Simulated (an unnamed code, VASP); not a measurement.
# Ge (Germanium) in two plane-wave programs, part 2 of 3

Wanted: the spread between two codes on one cell, functional and k mesh. The cell is taken from a series of runs on this material, whose earlier steps may have relaxed, scaled, displaced or heated it; both programs get it as it stands.

VASP 6.6.1 and the unnamed code.

So far: Starting point; the unnamed code: zone-centre phonons, r2SCAN.

## 3. VASP: zone-centre phonons, r2SCAN

Level of this step: r2SCAN; plane waves and PAW (Ge_d) (VASP).

The same cell, functional, mesh and smearing now go to VASP, with its own data sets.

Lines of VASP's logs that name or quote its potential files are left out.

Input file INCAR:

```
SYSTEM = Ge
PREC = Accurate
ENCUT = 550
EDIFF = 1E-08
NELM = 120
ISMEAR = 0
SIGMA = 0.02
LREAL = .FALSE.
ALGO = Normal
METAGGA = R2SCAN
LASPH = .TRUE.
NBANDS = 20
LORBIT = 11
LWAVE = .FALSE.
LCHARG = .FALSE.
ISIF = 2
ISYM = 2
IBRION = 6
NFREE = 2
POTIM = 0.015
NSW = 1
GGA_COMPAT = .FALSE.
LMIXTAU = .TRUE.
KPAR = 2
```

Input file POSCAR:

```
Ge
1.0
   -0.1000368137      2.8503607604      2.8503607604
    2.8503607604     -0.1000368137      2.8503607604
    2.8503607604      2.8503607604     -0.1000368137
Ge
2
Direct
    0.4978379798      0.4978379798      0.4978379798
    0.7521620202      0.7521620202      0.7521620202
```

Input file KPOINTS:

```
Points of the shifted mesh
1728
Reciprocal
 0.0416666667  0.0416666667  0.0416666667 1
 0.0416666667  0.0416666667  0.1250000000 1
 0.0416666667  0.0416666667  0.2083333333 1
 0.0416666667  0.0416666667  0.2916666667 1
 0.0416666667  0.0416666667  0.3750000000 1
 0.0416666667  0.0416666667  0.4583333333 1
 0.0416666667  0.0416666667  0.5416666667 1
 0.0416666667  0.0416666667  0.6250000000 1
 0.0416666667  0.0416666667  0.7083333333 1
 0.0416666667  0.0416666667  0.7916666667 1
 0.0416666667  0.0416666667  0.8750000000 1
 0.0416666667  0.0416666667  0.9583333333 1
 0.0416666667  0.1250000000  0.0416666667 1
 0.0416666667  0.1250000000  0.1250000000 1
 0.0416666667  0.1250000000  0.2083333333 1
 0.0416666667  0.1250000000  0.2916666667 1
 0.0416666667  0.1250000000  0.3750000000 1
 0.0416666667  0.1250000000  0.4583333333 1
 0.0416666667  0.1250000000  0.5416666667 1
 0.0416666667  0.1250000000  0.6250000000 1
 0.0416666667  0.1250000000  0.7083333333 1
 0.0416666667  0.1250000000  0.7916666667 1
 0.0416666667  0.1250000000  0.8750000000 1
 0.0416666667  0.1250000000  0.9583333333 1
 0.0416666667  0.2083333333  0.0416666667 1
 0.0416666667  0.2083333333  0.1250000000 1
 0.0416666667  0.2083333333  0.2083333333 1
 0.0416666667  0.2083333333  0.2916666667 1
 0.0416666667  0.2083333333  0.3750000000 1
 0.0416666667  0.2083333333  0.4583333333 1
 0.0416666667  0.2083333333  0.5416666667 1
 0.0416666667  0.2083333333  0.6250000000 1
 0.0416666667  0.2083333333  0.7083333333 1
 0.0416666667  0.2083333333  0.7916666667 1
 0.0416666667  0.2083333333  0.8750000000 1
 0.0416666667  0.2083333333  0.9583333333 1
 0.0416666667  0.2916666667  0.0416666667 1
 0.0416666667  0.2916666667  0.1250000000 1
 0.0416666667  0.2916666667  0.2083333333 1
 0.0416666667  0.2916666667  0.2916666667 1
 0.0416666667  0.2916666667  0.3750000000 1
 0.0416666667  0.2916666667  0.4583333333 1
 0.0416666667  0.2916666667  0.5416666667 1
 0.0416666667  0.2916666667  0.6250000000 1
 0.0416666667  0.2916666667  0.7083333333 1
 0.0416666667  0.2916666667  0.7916666667 1
 0.0416666667  0.2916666667  0.8750000000 1
 0.0416666667  0.2916666667  0.9583333333 1
 0.0416666667  0.3750000000  0.0416666667 1
 0.0416666667  0.3750000000  0.1250000000 1
 0.0416666667  0.3750000000  0.2083333333 1
 0.0416666667  0.3750000000  0.2916666667 1
 0.0416666667  0.3750000000  0.3750000000 1
 0.0416666667  0.3750000000  0.4583333333 1
 0.0416666667  0.3750000000  0.5416666667 1
 0.0416666667  0.3750000000  0.6250000000 1
 0.0416666667  0.3750000000  0.7083333333 1
 0.0416666667  0.3750000000  0.7916666667 1
 0.0416666667  0.3750000000  0.8750000000 1
 0.0416666667  0.3750000000  0.9583333333 1
 0.0416666667  0.4583333333  0.0416666667 1
 0.0416666667  0.4583333333  0.1250000000 1
 0.0416666667  0.4583333333  0.2083333333 1
 0.0416666667  0.4583333333  0.2916666667 1
 0.0416666667  0.4583333333  0.3750000000 1
 0.0416666667  0.4583333333  0.4583333333 1
 0.0416666667  0.4583333333  0.5416666667 1
 0.0416666667  0.4583333333  0.6250000000 1
 0.0416666667  0.4583333333  0.7083333333 1
 0.0416666667  0.4583333333  0.7916666667 1
 0.0416666667  0.4583333333  0.8750000000 1
 0.0416666667  0.4583333333  0.9583333333 1
 0.0416666667  0.5416666667  0.0416666667 1
 0.0416666667  0.5416666667  0.1250000000 1
 0.0416666667  0.5416666667  0.2083333333 1
 0.0416666667  0.5416666667  0.2916666667 1
 0.0416666667  0.5416666667  0.3750000000 1
 0.0416666667  0.5416666667  0.4583333333 1
 0.0416666667  0.5416666667  0.5416666667 1
 0.0416666667  0.5416666667  0.6250000000 1
 0.0416666667  0.5416666667  0.7083333333 1
 0.0416666667  0.5416666667  0.7916666667 1
 0.0416666667  0.5416666667  0.8750000000 1
 0.0416666667  0.5416666667  0.9583333333 1
 0.0416666667  0.6250000000  0.0416666667 1
 0.0416666667  0.6250000000  0.1250000000 1
 0.0416666667  0.6250000000  0.2083333333 1
 0.0416666667  0.6250000000  0.2916666667 1
 0.0416666667  0.6250000000  0.3750000000 1
 0.0416666667  0.6250000000  0.4583333333 1
 0.0416666667  0.6250000000  0.5416666667 1
 0.0416666667  0.6250000000  0.6250000000 1
 0.0416666667  0.6250000000  0.7083333333 1
 0.0416666667  0.6250000000  0.7916666667 1
 0.0416666667  0.6250000000  0.8750000000 1
 0.0416666667  0.6250000000  0.9583333333 1
 0.0416666667  0.7083333333  0.0416666667 1
 0.0416666667  0.7083333333  0.1250000000 1
 0.0416666667  0.7083333333  0.2083333333 1
 0.0416666667  0.7083333333  0.2916666667 1
 0.0416666667  0.7083333333  0.3750000000 1
 0.0416666667  0.7083333333  0.4583333333 1
 0.0416666667  0.7083333333  0.5416666667 1
 0.0416666667  0.7083333333  0.6250000000 1
 0.0416666667  0.7083333333  0.7083333333 1
 0.0416666667  0.7083333333  0.7916666667 1
 0.0416666667  0.7083333333  0.8750000000 1
 0.0416666667  0.7083333333  0.9583333333 1
 0.0416666667  0.7916666667  0.0416666667 1
 0.0416666667  0.7916666667  0.1250000000 1
 0.0416666667  0.7916666667  0.2083333333 1
 0.0416666667  0.7916666667  0.2916666667 1
[... 1390 lines left out ...]
 0.8750000000  0.4583333333  0.1250000000 1
 0.8750000000  0.4583333333  0.2083333333 1
 0.8750000000  0.4583333333  0.2916666667 1
 0.8750000000  0.4583333333  0.3750000000 1
 0.8750000000  0.4583333333  0.4583333333 1
 0.8750000000  0.4583333333  0.5416666667 1
 0.8750000000  0.4583333333  0.6250000000 1
 0.8750000000  0.4583333333  0.7083333333 1
 0.8750000000  0.4583333333  0.7916666667 1
 0.8750000000  0.4583333333  0.8750000000 1
 0.8750000000  0.4583333333  0.9583333333 1
 0.8750000000  0.5416666667  0.0416666667 1
 0.8750000000  0.5416666667  0.1250000000 1
 0.8750000000  0.5416666667  0.2083333333 1
 0.8750000000  0.5416666667  0.2916666667 1
 0.8750000000  0.5416666667  0.3750000000 1
 0.8750000000  0.5416666667  0.4583333333 1
 0.8750000000  0.5416666667  0.5416666667 1
 0.8750000000  0.5416666667  0.6250000000 1
 0.8750000000  0.5416666667  0.7083333333 1
 0.8750000000  0.5416666667  0.7916666667 1
 0.8750000000  0.5416666667  0.8750000000 1
 0.8750000000  0.5416666667  0.9583333333 1
 0.8750000000  0.6250000000  0.0416666667 1
 0.8750000000  0.6250000000  0.1250000000 1
 0.8750000000  0.6250000000  0.2083333333 1
 0.8750000000  0.6250000000  0.2916666667 1
 0.8750000000  0.6250000000  0.3750000000 1
 0.8750000000  0.6250000000  0.4583333333 1
 0.8750000000  0.6250000000  0.5416666667 1
 0.8750000000  0.6250000000  0.6250000000 1
 0.8750000000  0.6250000000  0.7083333333 1
 0.8750000000  0.6250000000  0.7916666667 1
 0.8750000000  0.6250000000  0.8750000000 1
 0.8750000000  0.6250000000  0.9583333333 1
 0.8750000000  0.7083333333  0.0416666667 1
 0.8750000000  0.7083333333  0.1250000000 1
 0.8750000000  0.7083333333  0.2083333333 1
 0.8750000000  0.7083333333  0.2916666667 1
 0.8750000000  0.7083333333  0.3750000000 1
 0.8750000000  0.7083333333  0.4583333333 1
 0.8750000000  0.7083333333  0.5416666667 1
 0.8750000000  0.7083333333  0.6250000000 1
 0.8750000000  0.7083333333  0.7083333333 1
 0.8750000000  0.7083333333  0.7916666667 1
 0.8750000000  0.7083333333  0.8750000000 1
 0.8750000000  0.7083333333  0.9583333333 1
 0.8750000000  0.7916666667  0.0416666667 1
 0.8750000000  0.7916666667  0.1250000000 1
 0.8750000000  0.7916666667  0.2083333333 1
 0.8750000000  0.7916666667  0.2916666667 1
 0.8750000000  0.7916666667  0.3750000000 1
 0.8750000000  0.7916666667  0.4583333333 1
 0.8750000000  0.7916666667  0.5416666667 1
 0.8750000000  0.7916666667  0.6250000000 1
 0.8750000000  0.7916666667  0.7083333333 1
 0.8750000000  0.7916666667  0.7916666667 1
 0.8750000000  0.7916666667  0.8750000000 1
 0.8750000000  0.7916666667  0.9583333333 1
 0.8750000000  0.8750000000  0.0416666667 1
 0.8750000000  0.8750000000  0.1250000000 1
 0.8750000000  0.8750000000  0.2083333333 1
 0.8750000000  0.8750000000  0.2916666667 1
 0.8750000000  0.8750000000  0.3750000000 1
 0.8750000000  0.8750000000  0.4583333333 1
 0.8750000000  0.8750000000  0.5416666667 1
 0.8750000000  0.8750000000  0.6250000000 1
 0.8750000000  0.8750000000  0.7083333333 1
 0.8750000000  0.8750000000  0.7916666667 1
 0.8750000000  0.8750000000  0.8750000000 1
 0.8750000000  0.8750000000  0.9583333333 1
 0.8750000000  0.9583333333  0.0416666667 1
 0.8750000000  0.9583333333  0.1250000000 1
 0.8750000000  0.9583333333  0.2083333333 1
 0.8750000000  0.9583333333  0.2916666667 1
 0.8750000000  0.9583333333  0.3750000000 1
 0.8750000000  0.9583333333  0.4583333333 1
 0.8750000000  0.9583333333  0.5416666667 1
 0.8750000000  0.9583333333  0.6250000000 1
 0.8750000000  0.9583333333  0.7083333333 1
 0.8750000000  0.9583333333  0.7916666667 1
 0.8750000000  0.9583333333  0.8750000000 1
 0.8750000000  0.9583333333  0.9583333333 1
 0.9583333333  0.0416666667  0.0416666667 1
 0.9583333333  0.0416666667  0.1250000000 1
 0.9583333333  0.0416666667  0.2083333333 1
 0.9583333333  0.0416666667  0.2916666667 1
 0.9583333333  0.0416666667  0.3750000000 1
 0.9583333333  0.0416666667  0.4583333333 1
 0.9583333333  0.0416666667  0.5416666667 1
 0.9583333333  0.0416666667  0.6250000000 1
 0.9583333333  0.0416666667  0.7083333333 1
 0.9583333333  0.0416666667  0.7916666667 1
 0.9583333333  0.0416666667  0.8750000000 1
 0.9583333333  0.0416666667  0.9583333333 1
 0.9583333333  0.1250000000  0.0416666667 1
 0.9583333333  0.1250000000  0.1250000000 1
 0.9583333333  0.1250000000  0.2083333333 1
 0.9583333333  0.1250000000  0.2916666667 1
 0.9583333333  0.1250000000  0.3750000000 1
 0.9583333333  0.1250000000  0.4583333333 1
 0.9583333333  0.1250000000  0.5416666667 1
 0.9583333333  0.1250000000  0.6250000000 1
 0.9583333333  0.1250000000  0.7083333333 1
 0.9583333333  0.1250000000  0.7916666667 1
 0.9583333333  0.1250000000  0.8750000000 1
 0.9583333333  0.1250000000  0.9583333333 1
 0.9583333333  0.2083333333  0.0416666667 1
 0.9583333333  0.2083333333  0.1250000000 1
 0.9583333333  0.2083333333  0.2083333333 1
 0.9583333333  0.2083333333  0.2916666667 1
 0.9583333333  0.2083333333  0.3750000000 1
 0.9583333333  0.2083333333  0.4583333333 1
 0.9583333333  0.2083333333  0.5416666667 1
 0.9583333333  0.2083333333  0.6250000000 1
 0.9583333333  0.2083333333  0.7083333333 1
 0.9583333333  0.2083333333  0.7916666667 1
 0.9583333333  0.2083333333  0.8750000000 1
 0.9583333333  0.2083333333  0.9583333333 1
 0.9583333333  0.2916666667  0.0416666667 1
 0.9583333333  0.2916666667  0.1250000000 1
 0.9583333333  0.2916666667  0.2083333333 1
 0.9583333333  0.2916666667  0.2916666667 1
 0.9583333333  0.2916666667  0.3750000000 1
 0.9583333333  0.2916666667  0.4583333333 1
 0.9583333333  0.2916666667  0.5416666667 1
 0.9583333333  0.2916666667  0.6250000000 1
 0.9583333333  0.2916666667  0.7083333333 1
 0.9583333333  0.2916666667  0.7916666667 1
 0.9583333333  0.2916666667  0.8750000000 1
 0.9583333333  0.2916666667  0.9583333333 1
 0.9583333333  0.3750000000  0.0416666667 1
 0.9583333333  0.3750000000  0.1250000000 1
 0.9583333333  0.3750000000  0.2083333333 1
 0.9583333333  0.3750000000  0.2916666667 1
 0.9583333333  0.3750000000  0.3750000000 1
 0.9583333333  0.3750000000  0.4583333333 1
 0.9583333333  0.3750000000  0.5416666667 1
 0.9583333333  0.3750000000  0.6250000000 1
 0.9583333333  0.3750000000  0.7083333333 1
 0.9583333333  0.3750000000  0.7916666667 1
 0.9583333333  0.3750000000  0.8750000000 1
 0.9583333333  0.3750000000  0.9583333333 1
 0.9583333333  0.4583333333  0.0416666667 1
 0.9583333333  0.4583333333  0.1250000000 1
 0.9583333333  0.4583333333  0.2083333333 1
 0.9583333333  0.4583333333  0.2916666667 1
 0.9583333333  0.4583333333  0.3750000000 1
 0.9583333333  0.4583333333  0.4583333333 1
 0.9583333333  0.4583333333  0.5416666667 1
 0.9583333333  0.4583333333  0.6250000000 1
 0.9583333333  0.4583333333  0.7083333333 1
 0.9583333333  0.4583333333  0.7916666667 1
 0.9583333333  0.4583333333  0.8750000000 1
 0.9583333333  0.4583333333  0.9583333333 1
 0.9583333333  0.5416666667  0.0416666667 1
 0.9583333333  0.5416666667  0.1250000000 1
 0.9583333333  0.5416666667  0.2083333333 1
 0.9583333333  0.5416666667  0.2916666667 1
 0.9583333333  0.5416666667  0.3750000000 1
 0.9583333333  0.5416666667  0.4583333333 1
 0.9583333333  0.5416666667  0.5416666667 1
 0.9583333333  0.5416666667  0.6250000000 1
 0.9583333333  0.5416666667  0.7083333333 1
 0.9583333333  0.5416666667  0.7916666667 1
 0.9583333333  0.5416666667  0.8750000000 1
 0.9583333333  0.5416666667  0.9583333333 1
 0.9583333333  0.6250000000  0.0416666667 1
 0.9583333333  0.6250000000  0.1250000000 1
 0.9583333333  0.6250000000  0.2083333333 1
 0.9583333333  0.6250000000  0.2916666667 1
 0.9583333333  0.6250000000  0.3750000000 1
 0.9583333333  0.6250000000  0.4583333333 1
 0.9583333333  0.6250000000  0.5416666667 1
 0.9583333333  0.6250000000  0.6250000000 1
 0.9583333333  0.6250000000  0.7083333333 1
 0.9583333333  0.6250000000  0.7916666667 1
 0.9583333333  0.6250000000  0.8750000000 1
 0.9583333333  0.6250000000  0.9583333333 1
 0.9583333333  0.7083333333  0.0416666667 1
 0.9583333333  0.7083333333  0.1250000000 1
 0.9583333333  0.7083333333  0.2083333333 1
 0.9583333333  0.7083333333  0.2916666667 1
 0.9583333333  0.7083333333  0.3750000000 1
 0.9583333333  0.7083333333  0.4583333333 1
 0.9583333333  0.7083333333  0.5416666667 1
 0.9583333333  0.7083333333  0.6250000000 1
 0.9583333333  0.7083333333  0.7083333333 1
 0.9583333333  0.7083333333  0.7916666667 1
 0.9583333333  0.7083333333  0.8750000000 1
 0.9583333333  0.7083333333  0.9583333333 1
 0.9583333333  0.7916666667  0.0416666667 1
 0.9583333333  0.7916666667  0.1250000000 1
 0.9583333333  0.7916666667  0.2083333333 1
 0.9583333333  0.7916666667  0.2916666667 1
 0.9583333333  0.7916666667  0.3750000000 1
 0.9583333333  0.7916666667  0.4583333333 1
 0.9583333333  0.7916666667  0.5416666667 1
 0.9583333333  0.7916666667  0.6250000000 1
 0.9583333333  0.7916666667  0.7083333333 1
 0.9583333333  0.7916666667  0.7916666667 1
 0.9583333333  0.7916666667  0.8750000000 1
 0.9583333333  0.7916666667  0.9583333333 1
 0.9583333333  0.8750000000  0.0416666667 1
 0.9583333333  0.8750000000  0.1250000000 1
 0.9583333333  0.8750000000  0.2083333333 1
 0.9583333333  0.8750000000  0.2916666667 1
 0.9583333333  0.8750000000  0.3750000000 1
 0.9583333333  0.8750000000  0.4583333333 1
 0.9583333333  0.8750000000  0.5416666667 1
 0.9583333333  0.8750000000  0.6250000000 1
 0.9583333333  0.8750000000  0.7083333333 1
 0.9583333333  0.8750000000  0.7916666667 1
 0.9583333333  0.8750000000  0.8750000000 1
 0.9583333333  0.8750000000  0.9583333333 1
 0.9583333333  0.9583333333  0.0416666667 1
 0.9583333333  0.9583333333  0.1250000000 1
 0.9583333333  0.9583333333  0.2083333333 1
 0.9583333333  0.9583333333  0.2916666667 1
 0.9583333333  0.9583333333  0.3750000000 1
 0.9583333333  0.9583333333  0.4583333333 1
 0.9583333333  0.9583333333  0.5416666667 1
 0.9583333333  0.9583333333  0.6250000000 1
 0.9583333333  0.9583333333  0.7083333333 1
 0.9583333333  0.9583333333  0.7916666667 1
 0.9583333333  0.9583333333  0.8750000000 1
 0.9583333333  0.9583333333  0.9583333333 1
```

PAW data sets: Ge_d (PBE family, release 64).

Command:

```
mpirun -np 2 vasp_std
```

Log:

```text
[banner, memory and clock lines left out]
running    2 mpi-ranks, on    1 nodes
 distrk:  each k-point on    1 cores,    2 groups
 distr:  one band on    1 cores,    1 groups

 POSCAR found type information on POSCAR Ge
 POSCAR found :  1 types and       2 ions
|                                                                             |
|               ----> ADVICE to this user running VASP <----                  |
|                                                                             |
|     You enforced a specific xc type in the INCAR file but a different       |
|     [... a line on the potential file left out ...]
|     I HOPE YOU KNOW WHAT YOU ARE DOING!                                     |
|                                                                             |

 LDA part: xc-table for (None), standard interpolation
 POSCAR, INCAR and KPOINTS ok, starting setup
 FFT: planning ... GRIDC
 FFT: planning ... GRID_SOFT
 FFT: planning ... GRID
 WAVECAR not read
 entering main loop
       N       E                     dE             d eps       ncg     rms          rms(c)
DAV:   1     0.174492357624E+03    0.17449E+03   -0.15849E+04 73932   0.395E+03
DAV:   2    -0.223822093559E+01   -0.17673E+03   -0.17208E+03 69220   0.631E+02
DAV:   3    -0.294358709605E+02   -0.27198E+02   -0.27004E+02 77992   0.154E+02
DAV:   4    -0.303729559624E+02   -0.93709E+00   -0.93629E+00 78232   0.334E+01
DAV:   5    -0.303895095646E+02   -0.16554E-01   -0.16553E-01 76948   0.488E+00    0.305E+00
DAV:   6    -0.276843252209E+02    0.27052E+01   -0.39032E-01 74564   0.111E+01    0.178E+00
DAV:   7    -0.277050684635E+02   -0.20743E-01   -0.32600E-01 90316   0.828E+00    0.321E-01
DAV:   8    -0.276966375431E+02    0.84309E-02   -0.16580E-01 69800   0.500E+00    0.120E-01
DAV:   9    -0.276723807994E+02    0.24257E-01   -0.58186E-03 78320   0.808E-01    0.110E-01
DAV:  10    -0.276836131863E+02   -0.11232E-01   -0.20843E-03 71516   0.470E-01    0.767E-02
DAV:  11    -0.276736386522E+02    0.99745E-02   -0.66614E-03 71440   0.103E+00    0.327E-02
DAV:  12    -0.276767710856E+02   -0.31324E-02   -0.13458E-03 69532   0.444E-01    0.142E-02
DAV:  13    -0.276769498106E+02   -0.17872E-03   -0.12973E-04 78724   0.105E-01    0.111E-02
DAV:  14    -0.276769822059E+02   -0.32395E-04   -0.82700E-06 79428   0.283E-02    0.705E-03
DAV:  15    -0.276769794066E+02    0.27993E-05   -0.14349E-05 70484   0.311E-02    0.269E-03
DAV:  16    -0.276769908806E+02   -0.11474E-04   -0.19057E-06 71124   0.155E-02    0.203E-03
DAV:  17    -0.276769945302E+02   -0.36496E-05   -0.15963E-06 70616   0.176E-02    0.877E-04
DAV:  18    -0.276769955805E+02   -0.10503E-05   -0.41325E-07 73864   0.678E-03    0.933E-04
DAV:  19    -0.276769956345E+02   -0.53974E-07   -0.42531E-08 61972   0.234E-03    0.734E-04
DAV:  20    -0.276769962145E+02   -0.57996E-06   -0.55856E-08 61820   0.316E-03    0.145E-04
DAV:  21    -0.276769962499E+02   -0.35423E-07   -0.11039E-08 59184   0.121E-03    0.709E-05
DAV:  22    -0.276769962439E+02    0.59654E-08   -0.65255E-10 39684   0.353E-04
   1 F= -.27676996E+02 E0= -.27676978E+02  d E =-.357089E-04
 Found     1 degrees of freedom:
 Finite differences POTIM= 0.01500 DOF=   1
 bond charge predicted
       N       E                     dE             d eps       ncg     rms          rms(c)
DAV:   1    -0.276740525543E+02    0.29437E-02   -0.10019E+00 76884   0.834E+00    0.538E-02
DAV:   2    -0.276757395462E+02   -0.16870E-02   -0.12258E-02 73532   0.119E+00    0.308E-02
DAV:   3    -0.276756499486E+02    0.89598E-04   -0.66737E-04 72464   0.267E-01    0.139E-02
DAV:   4    -0.276754513405E+02    0.19861E-03   -0.75431E-04 69260   0.200E-01    0.332E-03
DAV:   5    -0.276758165150E+02   -0.36517E-03   -0.44956E-04 69280   0.139E-01    0.235E-03
DAV:   6    -0.276758626180E+02   -0.46103E-04   -0.16071E-05 74180   0.281E-02    0.130E-03
DAV:   7    -0.276758654601E+02   -0.28421E-05   -0.14920E-06 77396   0.901E-03    0.439E-04
DAV:   8    -0.276758662588E+02   -0.79871E-06   -0.15204E-06 70760   0.121E-02    0.176E-04
DAV:   9    -0.276758667599E+02   -0.50108E-06   -0.19611E-07 59584   0.462E-03    0.102E-04
DAV:  10    -0.276758668223E+02   -0.62424E-07   -0.16987E-07 56720   0.279E-03    0.500E-05
DAV:  11    -0.276758668296E+02   -0.73233E-08   -0.16582E-08 59888   0.131E-03
   2 F= -.27675867E+02 E0= -.27675842E+02  d E =-.492444E-04
 Finite differences progress:
  Degree of freedom:   1/  1
  Displacement:        1/  2
  Total:               1/  2
 bond charge predicted
       N       E                     dE             d eps       ncg     rms          rms(c)
DAV:   1    -0.276683817561E+02    0.74851E-02   -0.40385E+00 76928   0.169E+01    0.108E-01
DAV:   2    -0.276753689887E+02   -0.69872E-02   -0.52090E-02 72864   0.237E+00    0.607E-02
DAV:   3    -0.276749273198E+02    0.44167E-03   -0.29049E-03 72504   0.554E-01    0.263E-02
DAV:   4    -0.276741602685E+02    0.76705E-03   -0.32346E-03 69164   0.407E-01    0.688E-03
DAV:   5    -0.276756879748E+02   -0.15277E-02   -0.18426E-03 69252   0.278E-01    0.479E-03
DAV:   6    -0.276758629665E+02   -0.17499E-03   -0.56764E-05 75108   0.532E-02    0.295E-03
DAV:   7    -0.276758729491E+02   -0.99826E-05   -0.50928E-06 76968   0.167E-02    0.900E-04
DAV:   8    -0.276758829995E+02   -0.10050E-04   -0.98882E-06 70276   0.293E-02    0.337E-04
DAV:   9    -0.276758846482E+02   -0.16488E-05   -0.72369E-07 72496   0.859E-03    0.204E-04
DAV:  10    -0.276758849825E+02   -0.33430E-06   -0.57209E-07 70424   0.456E-03    0.837E-05
DAV:  11    -0.276758849953E+02   -0.12779E-07   -0.51964E-08 60592   0.202E-03    0.459E-05
DAV:  12    -0.276758850302E+02   -0.34854E-07   -0.10984E-08 61140   0.121E-03    0.178E-05
DAV:  13    -0.276758850295E+02    0.67485E-09   -0.41135E-09 51288   0.568E-04
   3 F= -.27675885E+02 E0= -.27675868E+02  d E =-.336423E-04
 Finite differences progress:
  Degree of freedom:   1/  1
  Displacement:        2/  2
  Total:               2/  2
```

(Continued in part 3 of 3.)

[Lines on the potential files, build, host, timing and source positions are cut from VASP's logs without a mark.]

[Logs are printed without paths, hosts, clocks, repeated set-up lines and the standing remarks that a program may print on its own settings, such as how far it seeks lower states.]

[Hosts, paths, dates, database ids (printed as entryN), source tags and the programs' standing remarks are cut or masked in the printed files.]

[VASP runs that did not converge can be left out without a line of their own.]
